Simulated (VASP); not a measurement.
# HoAl2Ge2: structure and properties in VASP, part 3 of 4

What structure does HoAl2Ge2 take at this level, and what are its properties? The start is a computed cell from the Materials Project.

VASP 6.6.1, plane waves and PAW; the level of theory is named at each step.

Still holding for the runs below: The k-mesh is coarse for a metal. DFT+U on an f shell has many metastable occupations, and no search among them was made.

So far. Step 2 (Magnetic order: ferromagnetic): The run ends ferromagnetic with a largest moment of 4.01 μB, and the mesh shows no gap.

### 7. Full relaxation (r2SCAN + U)

Level of this step: r2SCAN, DFT+U (Ho f 6 eV), spin-polarised from a ferromagnetic start (one magnetic atom a cell); plane waves and PAW (Ho, Al, Ge_d) (VASP).

Properties are meant for the cell that this level of theory prefers, so cell and atoms are relaxed first (ISIF = 3) until forces and stress are small; EDIFFG sets the threshold.

File INCAR:

```
SYSTEM = HoAl2Ge2
PREC = Accurate
ENCUT = 450
EDIFF = 1E-06
NELM = 150
ISMEAR = 1
SIGMA = 0.2
LREAL = .FALSE.
ALGO = Normal
METAGGA = R2SCAN
LASPH = .TRUE.
NBANDS = 39
ISPIN = 2
MAGMOM = 4 0 0 0 0
LDAU = .TRUE.
LDAUTYPE = 2
LDAUL = 3 -1 -1
LDAUU = 6 0 0
LDAUJ = 0 0 0
LDAUPRINT = 1
LMAXMIX = 6
AMIX = 0.2
BMIX = 1E-04
AMIX_MAG = 0.8
BMIX_MAG = 1E-04
LORBIT = 11
LWAVE = .FALSE.
LCHARG = .FALSE.
KPAR = 8
IBRION = 2
NSW = 60
ISIF = 3
EDIFFG = -0.01
```

File POSCAR:

```
HoAl2Ge2
1.0
    4.2262131286      0.0000000000      0.0000000000
   -2.1131065643      3.6600079312      0.0000000000
    0.0000000000      0.0000000000      6.5947951900
Ho Al Ge
1 2 2
Direct
    0.0000000000      0.0000000000      0.5000000000
    0.3333333300      0.6666666700      0.1448989900
    0.6666666700      0.3333333300      0.8551010100
    0.3333333300      0.6666666700      0.7578778200
    0.6666666700      0.3333333300      0.2421221800
```

File KPOINTS:

```
Automatic mesh
0
Gamma
5 5 3
0 0 0
```

Potentials, in the order of the species: Ho, Al and Ge_d (PBE family, release 64).

Command:

```
mpirun -np 8 vasp_std
```

The program printed:

```text
[... set-up lines as in an earlier step ...]
 entering main loop
       N       E                     dE             d eps       ncg     rms          rms(c)
DAV:   1     0.386359962197E+03    0.38636E+03   -0.21520E+04  2749   0.537E+03
DAV:   2     0.172549133260E+02   -0.36911E+03   -0.34937E+03  2460   0.956E+02
DAV:   3    -0.691455143549E+02   -0.86400E+02   -0.83869E+02  2261   0.204E+02
DAV:   4    -0.786284429721E+02   -0.94829E+01   -0.92892E+01  3210   0.673E+01
DAV:   5    -0.800425123674E+02   -0.14141E+01   -0.13446E+01  3238   0.196E+01    0.531E+01
DAV:   6    -0.817508119491E+02   -0.17083E+01   -0.29454E+01  2711   0.182E+02    0.104E+02
DAV:   7    -0.748417388457E+02    0.69091E+01   -0.75558E+00  2825   0.497E+01    0.642E+01
DAV:   8    -0.777844071522E+02   -0.29427E+01   -0.57504E+00  3425   0.498E+01    0.470E+01
DAV:   9    -0.751937113134E+02    0.25907E+01   -0.28343E+00  3094   0.444E+01    0.234E+01
DAV:  10    -0.783932599612E+02   -0.31995E+01   -0.83744E+00  3274   0.504E+01    0.225E+01
[... 103 further cycles ...]
DAV: 114    -0.804960337199E+02   -0.49891E-03   -0.61711E-05  2648   0.115E+00    0.463E-01
DAV: 115    -0.804968459423E+02   -0.81222E-03   -0.33950E-04  2644   0.276E+00    0.357E-01
DAV: 116    -0.804971106712E+02   -0.26473E-03   -0.18163E-04  3248   0.274E-01    0.410E-01
DAV: 117    -0.804971696319E+02   -0.58961E-04   -0.17077E-05  3034   0.126E-01    0.434E-01
DAV: 118    -0.804972925175E+02   -0.12289E-03   -0.74256E-06  2234   0.402E-01    0.435E-01
DAV: 119    -0.804973002342E+02   -0.77166E-05   -0.60224E-06  2289   0.212E-02    0.443E-01
DAV: 120    -0.804974308015E+02   -0.13057E-03   -0.11480E-05  2532   0.487E-01    0.439E-01
DAV: 121    -0.804966432099E+02    0.78759E-03   -0.22744E-04  2522   0.214E+00    0.443E-01
DAV: 122    -0.804968734288E+02   -0.23022E-03   -0.41524E-05  2525   0.428E-01    0.478E-01
DAV: 123    -0.804968731271E+02    0.30166E-06   -0.87129E-06  2072   0.144E-02
   1 F= -.80496873E+02 E0= -.80496672E+02  d E =-.804969E+02  mag=     4.1181
 curvature:   0.00 expect dE= 0.000E+00 dE for cont linesearch  0.000E+00
 trial: gam= 0.00000 g(F)=  0.710E-03 g(S)=  0.545E-02 ort = 0.000E+00 (trialstep = 0.100E+01)
 search vector abs. value=  0.616E-02
 bond charge predicted
       N       E                     dE             d eps       ncg     rms          rms(c)
DAV:   1    -0.805388818592E+02   -0.42008E-01   -0.59237E-01  3167   0.290E+01    0.119E+01
DAV:   2    -0.805271809957E+02    0.11701E-01   -0.15222E-01  3031   0.487E+00    0.563E+00
DAV:   3    -0.805088748876E+02    0.18306E-01   -0.23368E-02  3267   0.404E+00    0.220E+00
DAV:   4    -0.805051555140E+02    0.37194E-02   -0.76792E-03  3409   0.122E+00    0.218E+00
DAV:   5    -0.805042143473E+02    0.94117E-03   -0.10474E-03  3401   0.593E-01    0.918E-01
DAV:   6    -0.805026577572E+02    0.15566E-02   -0.60800E-04  3656   0.695E-01    0.142E+00
DAV:   7    -0.805007965097E+02    0.18612E-02   -0.97984E-04  3545   0.114E+00    0.461E-01
DAV:   8    -0.805000442451E+02    0.75226E-03   -0.13594E-03  3696   0.113E+00    0.273E-01
DAV:   9    -0.805001167700E+02   -0.72525E-04   -0.43340E-04  3155   0.230E-01    0.268E-01
DAV:  10    -0.805001404519E+02   -0.23682E-04   -0.40485E-05  3712   0.207E-01    0.187E-01
DAV:  11    -0.805002066437E+02   -0.66192E-04   -0.25557E-05  3593   0.291E-01    0.131E-01
DAV:  12    -0.805003525382E+02   -0.14589E-03   -0.68736E-05  3585   0.657E-01    0.669E-02
DAV:  13    -0.805004218377E+02   -0.69299E-04   -0.28167E-05  3592   0.270E-01    0.423E-02
DAV:  14    -0.805004508981E+02   -0.29060E-04   -0.10170E-05  2188   0.116E-01    0.309E-02
DAV:  15    -0.805004913714E+02   -0.40473E-04   -0.32880E-06  2063   0.168E-01    0.238E-02
DAV:  16    -0.805005417253E+02   -0.50354E-04   -0.27023E-06  1884   0.216E-01    0.238E-02
DAV:  17    -0.805006223497E+02   -0.80624E-04   -0.74734E-06  2372   0.368E-01    0.373E-02
DAV:  18    -0.805006000541E+02    0.22296E-04   -0.90023E-06  2569   0.116E-01    0.472E-02
DAV:  19    -0.805005982323E+02    0.18218E-05   -0.35046E-06  1998   0.135E-02    0.515E-02
DAV:  20    -0.805005989113E+02   -0.67902E-06   -0.10380E-06  1640   0.564E-03
   2 F= -.80500599E+02 E0= -.80500511E+02  d E =-.372578E-02  mag=     4.1009
[... from here on, the cycles between the ionic steps are left out ...]
   3 F= -.80500807E+02 E0= -.80500707E+02  d E =-.393369E-02  mag=     4.1019
   4 F= -.80500937E+02 E0= -.80500840E+02  d E =-.406345E-02  mag=     4.1016
   5 F= -.80501244E+02 E0= -.80501182E+02  d E =-.307638E-03  mag=     4.1007
   6 F= -.80501259E+02 E0= -.80501194E+02  d E =-.321935E-03  mag=     4.1008
   7 F= -.80501290E+02 E0= -.80501209E+02  d E =-.353807E-03  mag=     4.1013
   8 F= -.80501305E+02 E0= -.80501228E+02  d E =-.368390E-03  mag=     4.1012
   9 F= -.80501311E+02 E0= -.80501241E+02  d E =-.374787E-03  mag=     4.1010
  10 F= -.80501312E+02 E0= -.80501243E+02  d E =-.375183E-03  mag=     4.1010
  11 F= -.80501315E+02 E0= -.80501245E+02  d E =-.378359E-03  mag=     4.1010
  12 F= -.80501317E+02 E0= -.80501246E+02  d E =-.380164E-03  mag=     4.1010
  13 F= -.80501321E+02 E0= -.80501242E+02  d E =-.453958E-05  mag=     4.1018
  14 F= -.80501362E+02 E0= -.80501288E+02  d E =-.452658E-04  mag=     4.1014
  15 F= -.80501334E+02 E0= -.80501262E+02  d E =-.177425E-04  mag=     4.1012
  16 F= -.80501342E+02 E0= -.80501268E+02  d E =-.252450E-04  mag=     4.1013
  17 F= -.80501346E+02 E0= -.80501271E+02  d E =-.290220E-04  mag=     4.1013
  18 F= -.80501345E+02 E0= -.80501271E+02  d E =-.286136E-04  mag=     4.1014
  19 F= -.80501346E+02 E0= -.80501271E+02  d E =-.290027E-04  mag=     4.1014
  20 F= -.80501346E+02 E0= -.80501271E+02  d E =-.289958E-04  mag=     4.1014
  21 F= -.80501370E+02 E0= -.80501295E+02  d E =-.240763E-04  mag=     4.1017
 ZBRENT: can't locate minimum, use default step
 trial-energy change:   -0.000024  1 .order   -0.000023   -0.000022   -0.000023
 step:   3.3953(harm=  3.3953)  dis= 0.00239  next Energy=   -80.501436 (dE=-0.904E-04)
 bond charge predicted
       N       E                     dE             d eps       ncg     rms          rms(c)
DAV:   1    -0.805014742480E+02   -0.10378E-03   -0.29922E-03  2762   0.824E-01    0.483E-01
DAV:   2    -0.805014503117E+02    0.23936E-04   -0.31087E-04  3226   0.230E-01    0.235E-01
DAV:   3    -0.805014204861E+02    0.29826E-04   -0.52630E-05  3130   0.160E-01    0.887E-02
DAV:   4    -0.805014114421E+02    0.90440E-05   -0.22318E-05  3656   0.631E-02    0.160E-01
DAV:   5    -0.805014139080E+02   -0.24659E-05   -0.41988E-06  2277   0.430E-02    0.520E-02
DAV:   6    -0.805014105295E+02    0.33784E-05   -0.71178E-07  1418   0.270E-02    0.400E-02
DAV:   7    -0.805014055581E+02    0.49715E-05   -0.12142E-05  3437   0.640E-02    0.120E-01
DAV:   8    -0.805014054649E+02    0.93147E-07   -0.20594E-06  1865   0.213E-02
  22 F= -.80501405E+02 E0= -.80501331E+02  d E =-.597270E-04  mag=     4.1028
 curvature:  -2.13 expect dE=-0.750E-04 dE for cont linesearch -0.625E-06
 trial: gam= 1.04493 g(F)=  0.175E-05 g(S)=  0.335E-04 ort = 0.255E-05 (trialstep = 0.464E+00)
 search vector abs. value=  0.647E-04
 reached required accuracy - stopping structural energy minimisation
```

Elapsed: 23 min, on 8 MPI ranks of Intel Xeon Platinum 8259CL at 2.50GHz (Skylake/Cascade Lake), shared host; peak memory 2.8 GiB; 3.1 h of CPU time.

OUTCAR, selected parts (step 7):

```text
The static configuration has the point symmetry D_3d.

 Found     12 irreducible k-points:

   k-points           NKPTS =     12   k-points in BZ     NKDIM =     12   number of bands    NBANDS=     39

   NELECT =      55.0000    total number of electrons

atom =   1  type =  1  l = 3

 onsite density matrix

spin component  1

  0.9951 -0.0000  0.0000  0.0003 -0.0000  0.0000  0.0000
 -0.0000  0.9953  0.0000  0.0000  0.0003 -0.0000  0.0000
  0.0000  0.0000  0.9941  0.0000  0.0000  0.0003 -0.0000
  0.0003  0.0000  0.0000  0.9951  0.0000  0.0000 -0.0000
 -0.0000  0.0003  0.0000  0.0000  0.9941 -0.0000  0.0000
  0.0000 -0.0000  0.0003  0.0000 -0.0000  0.9953 -0.0000
  0.0000  0.0000 -0.0000 -0.0000  0.0000 -0.0000  0.9941

spin component  2

  0.0045  0.0000  0.0000  0.0010 -0.0000 -0.0000  0.0000
  0.0000  0.1655 -0.0000  0.0000 -0.3643 -0.0000 -0.0000
  0.0000 -0.0000  0.8312 -0.0000 -0.0000 -0.3643 -0.0000
  0.0010  0.0000 -0.0000  0.0024 -0.0000  0.0000  0.0000
 -0.0000 -0.3643 -0.0000 -0.0000  0.8312  0.0000  0.0000
 -0.0000 -0.0000 -0.3643  0.0000  0.0000  0.1655  0.0000
  0.0000 -0.0000 -0.0000  0.0000  0.0000  0.0000  0.9920

 occupancies and eigenvectors

  o =  0.0020  v =  0.0000  0.0000  0.0000  0.0000  0.0000  0.0000  0.0000  0.3709 -0.0000  0.0000 -0.9287 -0.0000  0.0000 -0.0000      0.0000  0.0000  0.0000  0.0000  0.0000  0.0000  0.0000  0.0000  0.0000  0.0000  0.0000  0.0000  0.0000  0.0000
  o =  0.0049  v =  0.0000  0.0000  0.0000  0.0000  0.0000  0.0000  0.0000  0.0000  0.9150 -0.0000  0.0000  0.4034 -0.0000 -0.0000      0.0000  0.0000  0.0000  0.0000  0.0000  0.0000  0.0000  0.0000  0.0000  0.0000  0.0000  0.0000  0.0000  0.0000
  o =  0.0049  v =  0.0000  0.0000  0.0000  0.0000  0.0000  0.0000  0.0000  0.0000 -0.0000 -0.4034  0.0000 -0.0000 -0.9150  0.0000      0.0000  0.0000  0.0000  0.0000  0.0000  0.0000  0.0000  0.0000  0.0000  0.0000  0.0000  0.0000  0.0000  0.0000
  o =  0.0049  v =  0.0000  0.0000  0.0000  0.0000  0.0000  0.0000  0.0000  0.9287 -0.0000  0.0000  0.3709 -0.0000  0.0000 -0.0000      0.0000  0.0000  0.0000  0.0000  0.0000  0.0000  0.0000  0.0000  0.0000  0.0000  0.0000  0.0000  0.0000  0.0000
  o =  0.9918  v =  0.0000  0.0000  0.0000  0.0000  0.0000  0.0000  0.0000 -0.0000  0.4034 -0.0000  0.0000 -0.9150  0.0000  0.0000      0.0000  0.0000  0.0000  0.0000  0.0000  0.0000  0.0000  0.0000  0.0000  0.0000  0.0000  0.0000  0.0000  0.0000
  o =  0.9918  v =  0.0000  0.0000  0.0000  0.0000  0.0000  0.0000  0.0000 -0.0000 -0.0000 -0.9150  0.0000  0.0000  0.4034 -0.0000      0.0000  0.0000  0.0000  0.0000  0.0000  0.0000  0.0000  0.0000  0.0000  0.0000  0.0000  0.0000  0.0000  0.0000
  o =  0.9920  v =  0.0000  0.0000  0.0000  0.0000  0.0000  0.0000  0.0000 -0.0000  0.0000  0.0000 -0.0000 -0.0000 -0.0000 -1.0000      0.0000  0.0000  0.0000  0.0000  0.0000  0.0000  0.0000  0.0000  0.0000  0.0000  0.0000  0.0000  0.0000  0.0000
  o =  0.9941  v = -0.0000 -0.2193  0.0000  0.0000  0.9757 -0.0000 -0.0000  0.0000  0.0000  0.0000  0.0000  0.0000  0.0000  0.0000      0.0000  0.0000  0.0000  0.0000  0.0000  0.0000  0.0000  0.0000  0.0000  0.0000  0.0000  0.0000  0.0000  0.0000
  o =  0.9941  v = -0.0000  0.0000  0.9757  0.0000 -0.0000 -0.2193 -0.0000  0.0000  0.0000  0.0000  0.0000  0.0000  0.0000  0.0000      0.0000  0.0000  0.0000  0.0000  0.0000  0.0000  0.0000  0.0000  0.0000  0.0000  0.0000  0.0000  0.0000  0.0000
  o =  0.9941  v =  0.0000  0.0000 -0.0000  0.0000 -0.0000  0.0000 -1.0000  0.0000  0.0000  0.0000  0.0000  0.0000  0.0000  0.0000      0.0000  0.0000  0.0000  0.0000  0.0000  0.0000  0.0000  0.0000  0.0000  0.0000  0.0000  0.0000  0.0000  0.0000
  o =  0.9948  v =  0.6711  0.0000  0.0000 -0.7414  0.0000  0.0000  0.0000  0.0000  0.0000  0.0000  0.0000  0.0000  0.0000  0.0000      0.0000  0.0000  0.0000  0.0000  0.0000  0.0000  0.0000  0.0000  0.0000  0.0000  0.0000  0.0000  0.0000  0.0000
  o =  0.9954  v = -0.7414  0.0000  0.0000 -0.6711  0.0000  0.0000 -0.0000  0.0000  0.0000  0.0000  0.0000  0.0000  0.0000  0.0000      0.0000  0.0000  0.0000  0.0000  0.0000  0.0000  0.0000  0.0000  0.0000  0.0000  0.0000  0.0000  0.0000  0.0000
  o =  0.9954  v = -0.0000  0.9757 -0.0001 -0.0000  0.2193 -0.0004  0.0000  0.0000  0.0000  0.0000  0.0000  0.0000  0.0000  0.0000      0.0000  0.0000  0.0000  0.0000  0.0000  0.0000  0.0000  0.0000  0.0000  0.0000  0.0000  0.0000  0.0000  0.0000
  o =  0.9954  v = -0.0000 -0.0004 -0.2193 -0.0000 -0.0001 -0.9757 -0.0000  0.0000  0.0000  0.0000  0.0000  0.0000  0.0000  0.0000      0.0000  0.0000  0.0000  0.0000  0.0000  0.0000  0.0000  0.0000  0.0000  0.0000  0.0000  0.0000  0.0000  0.0000

 E-fermi :   6.3803

 spin component 1
 k-point     1 :       0.0000    0.0000    0.0000
  band No.  band energies     occupation
    ...
     25       3.2744      1.00000
     26       3.2745      1.00000
     27       5.2612      1.00000
     28       5.5971      1.00000
     29       5.5972      1.00000
     30       6.6831     -0.02703
     31       6.6890     -0.02567
     32       6.6890     -0.02567
     33       6.8651     -0.00161
     34       7.7812     -0.00000
    ...

 k-point     2 :       0.2000    0.0000    0.0000
  band No.  band energies     occupation
    ...
     26       3.0457      1.00000
     27       3.1116      1.00000
     28       4.4196      1.00000
     29       4.8591      1.00000
     30       5.7780      1.00009
     31       7.3593     -0.00000
     32       7.5465     -0.00000
     33       7.7876     -0.00000
     34       8.4630     -0.00000
     35       8.8607     -0.00000
    ...

 k-point     3 :       0.4000    0.0000    0.0000
  band No.  band energies     occupation
    ...
     26       1.7429      1.00000
     27       2.7023      1.00000
     28       3.2430      1.00000
     29       3.5823      1.00000
     30       4.8696      1.00000
     31       7.8820     -0.00000
     32       8.5010     -0.00000
     33       8.8367     -0.00000
     34       9.0800     -0.00000
     35       9.9664     -0.00000
    ...

 k-point     4 :       0.2000    0.2000    0.0000
  band No.  band energies     occupation
    ...
     25       0.9431      1.00000
     26       1.3389      1.00000
     27       2.0883      1.00000
     28       3.3852      1.00000
     29       3.9712      1.00000
     30       6.6842     -0.02677
     31       7.4658     -0.00000
     32       7.9789     -0.00000
     33       8.5931     -0.00000
     34       9.2283     -0.00000
    ...

  Total        0.0271353      0.0271353     -0.0447149      0.0000000      0.0000000      0.0000000
  in kB        0.4243858      0.4243858     -0.6993232      0.0000000      0.0000000      0.0000000
  external PRESSURE =       0.0498162 kB  Pullay stress =       0.0000000 kB

  energy-cutoff  :      450.00
  volume of cell :      102.44
      direct lattice vectors                 reciprocal lattice vectors
     4.244635275 -0.000000000 -0.000000000     0.235591502  0.136018817 -0.000000000
    -2.122317638  3.675961978  0.000000000     0.000000000  0.272037634 -0.000000000
     0.000000000  0.000000000  6.565580295    -0.000000000 -0.000000000  0.152309462

 POSITION                                       TOTAL-FORCE (eV/Angst)
 -----------------------------------------------------------------------------------
      0.00000      0.00000      3.28279         0.000000      0.000000      0.000000
     -0.00000      2.45064      0.95164        -0.000000      0.000000      0.001557
      2.12232      1.22532      5.61395         0.000000     -0.000000     -0.001557
     -0.00000      2.45064      4.97775         0.000000      0.000000      0.003964
      2.12232      1.22532      1.58783        -0.000000     -0.000000     -0.003964
 -----------------------------------------------------------------------------------
    total drift:                               -0.000000      0.000000     -0.000000

  FREE ENERGIE OF THE ION-ELECTRON SYSTEM (eV)
  ---------------------------------------------------
  free  energy   TOTEN  =       -80.5014054649 eV

  energy  without entropy=      -80.5011815289  energy(sigma->0) =      -80.50133082

 reached required accuracy - stopping structural energy minimisation

 total charge
# of ion       s       p       d       f       tot
--------------------------------------------------
    1        2.060   5.713   0.583   9.949  18.305
    2        0.411   0.366   0.000   0.000   0.777
    3        0.411   0.366   0.000   0.000   0.777
    4        1.103   1.458  10.000   0.000  12.561
    5        1.103   1.458  10.000   0.000  12.561
--------------------------------------------------
tot          5.088   9.361  20.583   9.949  44.981

 magnetization (x)
# of ion       s       p       d       f       tot
--------------------------------------------------
    1        0.004  -0.042   0.077   3.969   4.009
    2       -0.003  -0.003   0.000   0.000  -0.006
    3       -0.003  -0.003   0.000   0.000  -0.006
    4       -0.005  -0.016   0.002   0.000  -0.019
    5       -0.005  -0.016   0.002   0.000  -0.019
--------------------------------------------------
tot         -0.011  -0.080   0.081   3.969   3.959

[... 5 parts as in an earlier step ...]

[... 10 further parts left out ...]
```

The cell holds one magnetic atom, so no antiferromagnetic order fits into it. Experiment finds antiferromagnetic order in this phase (below 6.5 K, arxiv:1911.07589), so this ferromagnetic run describes another state. The run keeps the 12 symmetry operations of its start, so it cannot find a distortion of lower symmetry.

The steps of the relaxation:

| step | energy less that of the first step (eV) | largest force (eV/Å) | pressure (GPa) | volume (Å³) |
| --- | --- | --- | --- | --- |
| 1 | 0.0000 | 0.0640 | 0.33 | 102.01 |
| 2 | -0.0037 | 0.0188 | -0.18 | 102.62 |
| 3 | -0.0039 | 0.0152 | -0.07 | 102.59 |
| 4 | -0.0041 | 0.0167 | -0.15 | 102.61 |
| 5 | -0.0044 | 0.0280 | 0.03 | 102.39 |
| 6 | -0.0044 | 0.0275 | 0.15 | 102.40 |
| 7 | -0.0044 | 0.0221 | -0.04 | 102.50 |
| 8 | -0.0044 | 0.0230 | -0.13 | 102.47 |
| 9 | -0.0044 | 0.0255 | -0.03 | 102.43 |
| 10 | -0.0044 | 0.0264 | 0.07 | 102.42 |
| 11 | -0.0044 | 0.0262 | 0.07 | 102.42 |
| 12 | -0.0044 | 0.0261 | 0.07 | 102.43 |
| 13 | -0.0044 | 0.0096 | -0.11 | 102.56 |
| 14 | -0.0045 | 0.0179 | -0.32 | 102.49 |
| 15 | -0.0045 | 0.0230 | 0.00 | 102.45 |
| 16 | -0.0045 | 0.0206 | 0.08 | 102.47 |
| 17 | -0.0045 | 0.0193 | 0.08 | 102.48 |
| 18 | -0.0045 | 0.0187 | 0.01 | 102.49 |
| 19 | -0.0045 | 0.0183 | 0.02 | 102.49 |
| 20 | -0.0045 | 0.0180 | 0.00 | 102.49 |
| 21 | -0.0045 | 0.0138 | -0.06 | 102.48 |
| 22 | -0.0045 | 0.0040 | 0.01 | 102.44 |

| conventional cell, symmetrised | before | after | change |
| --- | --- | --- | --- |
| a (Å) | 4.226 | 4.245 | +0.4 % |
| b (Å) | 4.226 | 4.245 | +0.4 % |
| c (Å) | 6.595 | 6.566 | -0.4 % |
| volume (Å³/atom) | 20.40 | 20.49 | +0.4 % |

Final coordinates:

```cif
data_structure
_symmetry_space_group_name_H-M 'P 1'
_symmetry_Int_Tables_number 1
_cell_length_a 4.2446
_cell_length_b 4.2446
_cell_length_c 6.5656
_cell_angle_alpha 90.000
_cell_angle_beta 90.000
_cell_angle_gamma 120.000
_cell_volume 102.44
loop_
_atom_site_label
_atom_site_type_symbol
_atom_site_fract_x
_atom_site_fract_y
_atom_site_fract_z
_atom_site_occupancy
Ho1 Ho 0.00000 0.00000 0.50000 1
Al2 Al 0.33333 0.66667 0.14494 1
Al3 Al 0.66667 0.33333 0.85506 1
Ge4 Ge 0.33333 0.66667 0.75816 1
Ge5 Ge 0.66667 0.33333 0.24184 1
```

Numbers from this step:

```
irreducible k points                              : 12
free energy (TOTEN)                               : -80.5014 eV
energy at zero smearing                           : -80.5013 eV
Fermi energy                                      : 6.380 eV
pressure                                          : 0.004982 GPa
moment of the cell, from the last line of the log : 4.103 μB
SCF cycles over all ionic steps                   : 289
```

It ends with a largest force of 0.004 eV/Å and a pressure of 0.00 GPa.

(Continued in part 4 of 4.)

[Lines on the potential files, build, host, timing and source positions are cut from VASP's logs without a mark.]

[Logs are printed without paths, hosts, clocks, repeated set-up lines and the standing remarks that a program may print on its own settings, such as how far it seeks lower states.]

[Hosts, paths, dates, database ids (printed as entryN), source tags and the programs' standing remarks are cut or masked in the printed files.]

[A measured line is paired with the nearest computed mode of its activity, which favours agreement.]

[In band tables of VASP the shares of atoms and orbitals are scaled to a sum of 1 inside the atoms' spheres.]
